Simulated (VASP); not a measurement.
# ZnPt (P4/mmm) in VASP: a series of runs

The runs below take ZnPt through single point, with r2SCAN.

All numbers are computed with VASP 6.6.1; they aren't measurements. Logs are shortened: lines on timing, memory, paths and dates and some standing lists are left out, and cuts for length are marked.

## Step 1: The cell of the first run

Symmetry: P4/mmm, No. 123, tetragonal system. Conventional cell: a = 2.855 Å, b = 2.855 Å, c = 3.472 Å, α = 90.00°, β = 90.00°, γ = 90.00°. Within 3.5 Å of Zn (site symmetry 4/mmm) lie 8 Pt at 2.66 Å and 6 Zn at 2.85 to 3.47 Å. Pt (site symmetry 4/mmm) has 8 Zn at 2.66 Å and 6 Pt at 2.85 to 3.47 Å within 3.5 Å.

## Step 2: Single point, r2SCAN

The input, POSCAR:

```
ZnPt
1.0
    2.8547648242      0.0000000000      0.0000000000
    0.0000000000      2.8547648242      0.0000000000
    0.0000000000      0.0000000000      3.4717349340
Zn Pt
1 1
Direct
    0.5000000000      0.5000000000      0.5000000000
    0.0000000000      0.0000000000      0.0000000000
```

The input, INCAR.step1:

```
SYSTEM = ZnPt
PREC = Accurate
ENCUT = 520
ISMEAR = -1
SIGMA = 0.1
LREAL = .False.
LASPH = .True.
NELM = 80
NBANDS = 18
GGA = PE
ALGO = Normal
EDIFF = 1E-4
LWAVE = .True.
LCHARG = .False.
```

The input, INCAR.step2:

```
SYSTEM = ZnPt
PREC = Accurate
ENCUT = 520
EDIFF = 1E-7
ISMEAR = -1
SIGMA = 0.1
LREAL = .False.
LASPH = .True.
NELM = 80
ALGO = Normal
ISIF = 2
LWAVE = .False.
LCHARG = .True.
METAGGA = R2SCAN
LMIXTAU = .True.
LELF = .True.
LVHAR = .True.
NBANDS = 18
ISTART = 1
```

The input, KPOINTS:

```
regular mesh
0
Gamma
  11 11 9
  0 0 0
```

Potentials or basis: VASP PAW PBE potentials, release 64 (Zn, Pt).

Started as:

```
cat potpaw_PBE.64/Zn/POTCAR potpaw_PBE.64/Pt/POTCAR > POTCAR
cp INCAR.step1 INCAR
mpirun -np 1 vasp_std > vasp.out
cp INCAR.step2 INCAR
mpirun -np 1 vasp_std > vasp.out
```

OUTCAR:

```text
SYSTEM = ZnPt
   PREC = Accurate
   ENCUT = 520
   EDIFF = 1E-7
   ISMEAR = -1
   LREAL = .False.
   LASPH = .True.
   NELM = 80
   ISIF = 2
   METAGGA = R2SCAN
   ISTART = 1

 ion  position               nearest neighbor table
   1  0.500  0.500  0.500-   2 2.66   2 2.66   2 2.66   2 2.66   2 2.66   2 2.66   2 2.66   2 2.66

   2  0.000  0.000  0.000-   1 2.66   1 2.66   1 2.66   1 2.66   1 2.66   1 2.66   1 2.66   1 2.66

  LATTYP: Found a simple tetragonal cell.
 ALAT       =     2.8547648242
 C/A-ratio  =     1.2161194171

  Lattice vectors:

 A1 = (   2.8547648242,   0.0000000000,   0.0000000000)
 A2 = (   0.0000000000,   2.8547648242,   0.0000000000)
 A3 = (   0.0000000000,   0.0000000000,   3.4717349340)

Analysis of symmetry for initial positions (statically):
=====================================================================
 Subroutine PRICEL returns:
 Original cell was already a primitive cell.

 Routine SETGRP: Setting up the symmetry group for a
 simple tetragonal supercell.

 Subroutine GETGRP returns: Found 16 space group operations
 (whereof 16 operations were pure point group operations)
 out of a pool of 16 trial point group operations.

The static configuration has the point symmetry D_4h.

Analysis of symmetry for dynamics (positions and initial velocities):
=====================================================================
 Subroutine PRICEL returns:
 Original cell was already a primitive cell.

 Routine SETGRP: Setting up the symmetry group for a
 simple tetragonal supercell.

 Subroutine GETGRP returns: Found 16 space group operations
 (whereof 16 operations were pure point group operations)
 out of a pool of 16 trial point group operations.

The dynamic configuration has the point symmetry D_4h.

 Subroutine INISYM returns: Found 16 space group operations
 (whereof 16 operations are pure point group operations),
 and found     1 'primitive' translations

----------------------------------------------------------------------------------------

                                     Primitive cell

  volume of cell :      28.2935

  direct lattice vectors                    reciprocal lattice vectors
     2.854764824  0.000000000  0.000000000     0.350291552  0.000000000  0.000000000
     0.000000000  2.854764824  0.000000000     0.000000000  0.350291552  0.000000000
     0.000000000  0.000000000  3.471734934     0.000000000  0.000000000  0.288040423

  length of vectors
     2.854764824  2.854764824  3.471734934     0.350291552  0.350291552  0.288040423

  position of ions in fractional coordinates (direct lattice)
     0.500000000  0.500000000  0.500000000
     0.000000000  0.000000000  0.000000000

  ion indices of the primitive-cell ions
   primitive index   ion index
                 1           1
                 2           2

----------------------------------------------------------------------------------------

 KPOINTS: regular mesh

Automatic generation of k-mesh.
 Grid dimensions read from file:
 generate k-points for:   11   11    9

 Generating k-lattice:

  Cartesian coordinates                     Fractional coordinates (reciprocal lattice)
     0.031844687  0.000000000  0.000000000     0.090909091  0.000000000  0.000000000
     0.000000000  0.031844687  0.000000000     0.000000000  0.090909091  0.000000000
     0.000000000  0.000000000  0.032004491     0.000000000  0.000000000  0.111111111

  Length of vectors
     0.031844687  0.031844687  0.032004491

  Shift w.r.t. Gamma in fractional coordinates (k-lattice)
     0.000000000  0.000000000  0.000000000

 Subroutine IBZKPT returns following result:
 ===========================================

 Found    105 irreducible k-points:

 Following reciprocal coordinates:
            Coordinates               Weight
  0.000000  0.000000  0.000000      1.000000
  0.090909  0.000000  0.000000      4.000000
  0.181818  0.000000  0.000000      4.000000
  0.272727  0.000000  0.000000      4.000000
  0.363636  0.000000  0.000000      4.000000
  0.454545  0.000000  0.000000      4.000000
[... 16 lines left out ...]
  0.090909  0.000000  0.111111      8.000000
  0.181818  0.000000  0.111111      8.000000
 [... further k-points ...]
   k-points           NKPTS =    105   k-points in BZ     NKDIM =    105   number of bands    NBANDS=     18
   number of dos      NEDOS =    301   number of ions     NIONS =      2
   total plane-waves  NPLWV =  16128
   dimension x,y,z NGX =    24 NGY =   24 NGZ =   28
   dimension x,y,z NGXF=    48 NGYF=   48 NGZF=   56
   ions per type =               1   1
   NGX,Y,Z   is equivalent  to a cutoff of  13.98, 13.98, 13.41 a.u.
   NGXF,Y,Z  is equivalent  to a cutoff of  27.95, 27.95, 26.82 a.u.
 SYSTEM =  ZnPt
   PREC   = accura    normal or accurate (medium, high low for compatibility)
   ISTART =      1    job   : 0-new  1-cont  2-samecut
   ICHARG =      0    charge: 1-file 2-atom 10-const
   ISPIN  =      1    spin polarized calculation?
   LNONCOLLINEAR =      F non collinear calculations
   LSORBIT =      F    spin-orbit coupling
   LASPH  =      T    aspherical Exc in radial PAW
   ENCUT  =  520.0 eV  38.22 Ry    6.18 a.u.   5.31  5.31  6.46*2*pi/ulx,y,z
   NELM   =     80;   NELMIN=  2; NELMDL=  0     # of ELM steps
   EDIFF  = 0.1E-06   stopping-criterion for ELM
   LREAL  =      F    real-space projection
   EDIFFG = 0.1E-05   stopping-criterion for IOM
   NSW    =      0    number of steps for IOM
   IBRION =     -1    ionic relax: 0-MD 1-quasi-New 2-CG
   NFREE  =      0    steps in history (QN), initial steepest desc. (CG)
   ISIF   =      2    stress and relaxation
   ISYM   =      2    0-nonsym 1-usesym 2-fastsym
   POTIM  = 0.5000    time-step for ionic-motion
   TEBEG  =    0.0;   TEEND  =   0.0 temperature during run
   PSTRESS=    0.0 pullay stress
   NELECT =      22.0000    total number of electrons
   NUPDOWN=      -1.0000    fix difference up-down
   EMIN   =  10.00;   EMAX   =-10.00  energy-range for DOS
   EFERMI =   0.00;   METHOD = LEGACY
   ISMEAR =    -1;   SIGMA  =   0.10  broadening in eV -4-tet -1-fermi 0-gaus
   EFERMI_NEDOS =   21; number of points for ismear=-14 and -15
   IALGO  =     38    algorithm
   IMIX   =      4    mixing-type and parameters
     AMIX     =   0.40;   BMIX     =  1.00
     AMIX_MAG =   1.60;   BMIX_MAG =  1.00
  volume/ion in A,a.u.               =      14.15        95.47
  Fermi-wavevector in a.u.,A,eV,Ry     =   1.505405  2.844803 30.834119  2.266244
  Thomas-Fermi vector in A             =   2.616258
   LORBIT       =      0    0 simple, 1 ext, 2 COOP (PROOUT), +10 PAW based schemes
   METAGGA = R2SCAN    functional components
   LHFCALC =     F    Hartree Fock is set to
   AEXX    =    0.0000 exact exchange contribution
   IVDW    =     0    specifies the selected vdW correction
   LEPSILON=     F    determine dielectric tensor
   LRPA    =     F    only Hartree local field effects (RPA)
 non-spin polarized calculation
  energy-cutoff  :      520.00
  volume of cell :       28.29
 maximum number of plane-waves:       776
 NGX is ok and might be reduce to    24
   NGX = 11   NGY = 11   NGZ = 13

 number of electron      22.0000012 magnetization

 Free energy of the ion-electron system (eV)
  ---------------------------------------------------
  ext. energy  EPLUGINS =         0.00000000
  ---------------------------------------------------
  free energy    TOTEN  =       -61.66316959 eV

  energy without entropy =      -61.64762755  energy(sigma->0) =      -61.65539857

 E-fermi :   7.4152     XC(G=0): -14.0678

 val. band max:        7.3972878085   @ k =   0.4545   0.4545   0.4444
 cond. band min:       7.4916176426   @ k =   0.2727   0.1818   0.4444
 fundamental gap:      0.0943298341
 Fermi energy:         7.4151833149

 k-point     1 :       0.0000    0.0000    0.0000
  band No.  band energies     occupation
      1      -3.4442      2.00000
      2      -0.6621      2.00000
      3      -0.6189      2.00000
      4       0.1815      2.00000
      5       0.1815      2.00000
      6       0.4145      2.00000
[... 10 lines left out ...]
     17      23.8819      0.00000
     18      25.7471      0.00000

 k-point     2 :       0.0909    0.0000    0.0000
  band No.  band energies     occupation
      1      -3.2526      2.00000
      2      -0.6105      2.00000
      3      -0.5653      2.00000
      4       0.1649      2.00000
      5       0.1969      2.00000
      6       0.3983      2.00000
[... 10 lines left out ...]
     17      25.0401      0.00000
     18      25.8437      0.00000

 k-point     3 :       0.1818    0.0000    0.0000
  band No.  band energies     occupation
      1      -2.6974      2.00000
      2      -0.5008      2.00000
      3      -0.3951      2.00000
      4       0.1217      2.00000
      5       0.2384      2.00000
      6       0.3553      2.00000
[... 10 lines left out ...]
     17      25.6322      0.00000
     18      27.6924      0.00000

 k-point     4 :       0.2727    0.0000    0.0000
  band No.  band energies     occupation
      1      -1.8416      2.00000
      2      -0.3609      2.00000
      3      -0.1692      2.00000
      4       0.0686      2.00000
      5       0.2938      2.00000
      6       0.3003      2.00000
[... 375 lines left out ...]
      4       0.1939      2.00000
      5       0.1939      2.00000
      6       0.4204      2.00000
[... 10 lines left out ...]
     17      23.7701      0.00000
     18      26.6325      0.00000

 k-point    23 :       0.0909    0.0000    0.1111
  band No.  band energies     occupation
      1      -3.0631      2.00000
      2      -0.5679      2.00000
      3      -0.5286      2.00000
      4       0.1769      2.00000
      5       0.2029      2.00000
      6       0.4051      2.00000
[... 10 lines left out ...]
     17      24.7446      0.00000
     18      26.7325      0.00000

 k-point    24 :       0.1818    0.0000    0.1111
  band No.  band energies     occupation
      1      -2.5229      2.00000
      2      -0.4749      2.00000
      3      -0.3536      2.00000
      4       0.1374      2.00000
      5       0.2244      2.00000
      6       0.3671      2.00000
[... 10 lines left out ...]
     17      25.3716      0.00000
     18      26.6492      0.00000

 [... further k-points ...]

------------------------ aborting loop because EDIFF is reached ----------------------------------------

  FORCE on cell =-STRESS in cart. coord.  units (eV):
  Direction    XX          YY          ZZ          XY          YZ          ZX
  --------------------------------------------------------------------------------------
  -------------------------------------------------------------------------------------
  Total        0.1511952      0.1511952      0.1859832      0.0000000     -0.0000000      0.0000000
  in kB        8.5617287      8.5617287     10.5316635      0.0000000     -0.0000000      0.0000000
  external PRESSURE =       9.2183736 kB  Pullay stress =       0.0000000 kB

 VOLUME and BASIS-vectors are now :
 -----------------------------------------------------------------------------
  energy-cutoff  :      520.00
  volume of cell :       28.29
      direct lattice vectors                 reciprocal lattice vectors
     2.854764824  0.000000000  0.000000000     0.350291552  0.000000000  0.000000000
     0.000000000  2.854764824  0.000000000     0.000000000  0.350291552  0.000000000
     0.000000000  0.000000000  3.471734934     0.000000000  0.000000000  0.288040423

 POSITION                                       TOTAL-FORCE (eV/Angst)
 -----------------------------------------------------------------------------------
      1.42738      1.42738      1.73587         0.000000      0.000000      0.000000
      0.00000      0.00000      0.00000         0.000000      0.000000      0.000000
 -----------------------------------------------------------------------------------
    total drift:                                0.000000      0.000000     -0.000000

  FREE ENERGIE OF THE ION-ELECTRON SYSTEM (eV)
  ---------------------------------------------------
  free  energy   TOTEN  =       -61.6631695923 eV

  energy  without entropy=      -61.6476275531  energy(sigma->0) =      -61.65539857
```

It took 2.9 min on 1 thread of Intel Xeon 8259CL, shared host; peak memory 0.16 GiB.

Results:

- Free energy: -61.6632 eV
- Pressure: 0.9 GPa
- Band gap on the k mesh: zero (bands 11 and 12 overlap by 4.85 eV)

Caveat: the PAW data sets were made with another functional, which shifts forces and pressure a little; spin-orbit coupling is left out, which moves the levels of the heavy elements.

## Step 3: Single point, r2SCAN

This run uses another cell than the first one, of 13.30 Å³/atom.

The input, POSCAR:

```
ZnPt
1.0
    2.7964879700      0.0000000000      0.0000000000
    0.0000000000      2.7964879700      0.0000000000
    0.0000000000      0.0000000000      3.4008633100
Zn Pt
1 1
Direct
    0.5000000000      0.5000000000      0.5000000000
    0.0000000000      0.0000000000      0.0000000000
```

The input, INCAR.step1:

```
PREC = Accurate ; ENCUT = 520
ISMEAR = -1 ; SIGMA = 0.1
LREAL = F ; LASPH = T
NELM = 60 ; NBANDS = 18
GGA = PE ; ALGO = Normal
EDIFF = 1E-4 ; LWAVE = T
LCHARG = F
```

The input, INCAR.step2:

```
PREC = Accurate ; ENCUT = 520
EDIFF = 1E-6 ; ISMEAR = -1
SIGMA = 0.1 ; LREAL = F
LASPH = T ; NELM = 60
ALGO = Normal ; ISIF = 2
LWAVE = F ; LCHARG = F
METAGGA = R2SCAN ; LMIXTAU = T
NBANDS = 18 ; ISTART = 1
```

The input, KPOINTS:

```
regular mesh
0
Gamma
  12 12 10
```

Potentials or basis: VASP PAW PBE potentials, release 64 (Zn, Pt).

Started as:

```
cat potpaw_PBE.64/Zn/POTCAR potpaw_PBE.64/Pt/POTCAR > POTCAR
cp INCAR.step1 INCAR
mpirun -np 1 vasp_std > vasp.out
cp INCAR.step2 INCAR
mpirun -np 1 vasp_std > vasp.out
```

Wall time 3.5 min (1 thread of Intel Xeon 8259CL, shared host); peak memory 0.19 GiB.

The run converged. Its results:

```
Free energy            : -61.5790 eV
Pressure               : 15.6 GPa
Band gap on the k mesh : zero (bands 11 and 12 overlap by 5.43 eV)
```

Stress tensor (GPa, compression positive):
```
15.87  0.00  0.00
 0.00 15.87  0.00
 0.00  0.00 15.19
```

Levels at points of the mesh, in eV from the Fermi level:
| k point | band 9 | band 10 | band 11 | band 12 | band 13 | band 14 |
| --- | --- | --- | --- | --- | --- | --- |
| (0.00, 0.00, 0.00) | -1.74 | -1.74 | -1.15 | 2.71 | 9.09 | 9.09 |
| (0.50, 0.00, 0.00) | -4.44 | -3.15 | -1.88 | 1.40 | 9.94 | 10.62 |
| (0.50, 0.50, 0.00) | -2.90 | -0.64 | -0.64 | 0.27 | 5.81 | 6.71 |
| (0.00, 0.00, 0.50) | -2.84 | -2.84 | -2.14 | -1.24 | 12.95 | 15.07 |
| (0.50, 0.00, 0.50) | -2.22 | -1.83 | -1.58 | -1.35 | 3.63 | 5.13 |
| (0.50, 0.50, 0.50) | -1.46 | 0.29 | 3.44 | 5.49 | 5.49 | 5.85 |

Caveat: the cell stands under pressure; the PAW data sets were made with another functional, which shifts forces and pressure a little; spin-orbit coupling is left out, which moves the levels of the heavy elements.

The gap in the log of VASP goes by the Fermi energy; the results here count the filled bands.